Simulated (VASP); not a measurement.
TiNbB2:

```
Nb Ti B
1.0
     3.10046    0.00000    0.00000
     0.00000    1.64839    4.33210
     0.00000   -1.64839    4.33210
Nb Ti B
1 1 2
Direct
  0.50000 0.85360 0.85360
  0.00000 0.14451 0.14451
  0.00000 0.44347 0.44347
  0.50000 0.55841 0.55841
```

The cell comes from a database or a generator and needn't be the stable form of this composition.

```yaml
Program: VASP 6.6.1
Task: single point
Functional: PBEsol
Potentials_or_basis: VASP PAW PBE potentials, release 64 (Nb_sv, Ti_sv, B)
Cutoff: 520 eV
k_mesh: 9 × 9 × 9
Occupations: fermi-dirac, width 0.05 eV
Spin: no spin polarisation
```

On this cell: pressure -6.0 GPa; largest force 0.154 eV/Å; band gap on the k mesh none (metal or under the smearing width).

The same run follows on a disturbed copy (atoms moved at random, drawn with an rms of 0.05 Å):

```
Nb Ti B
1.0
     3.10046    0.00000    0.00000
     0.00000    1.64839    4.33210
     0.00000   -1.64839    4.33210
Nb Ti B
1 1 2
Direct
  0.51543 0.83167 0.86934
  0.99344 0.14875 0.14539
  0.99534 0.43769 0.44262
  0.49321 0.56679 0.54280
```

Problem. What changes?

Solution. The energy (extrapolated to zero smearing) moves by +23.5 meV/atom; pressure -5.5 GPa; largest force 1.463 eV/Å; band gap on the k mesh none (metal or under the smearing width).

Forces on the atoms (eV/Å):
```
Nb  -0.929  1.077  0.343
Ti   0.337 -0.170 -0.712
B    0.380 -0.286  0.209
B    0.212 -0.621  0.160
```

Stress tensor (GPa, compression positive):
```
-4.79 -0.55  1.00
-0.55 -6.24 -1.90
 1.00 -1.90 -5.60
```

Caveats: the PAW data sets were made with another functional, which shifts forces and pressure a little.

Timing: of two timed runs behind this (PBEsol single point; inputs of 4 atoms), the shorter needed 92 s of wall time and the longer 3.6 min, on one MPI rank of Intel Xeon 6975P-C (Granite Rapids). Launch command: `mpirun -np 1 vasp_std > vasp.out`. The hosts were shared, so the times are rough.
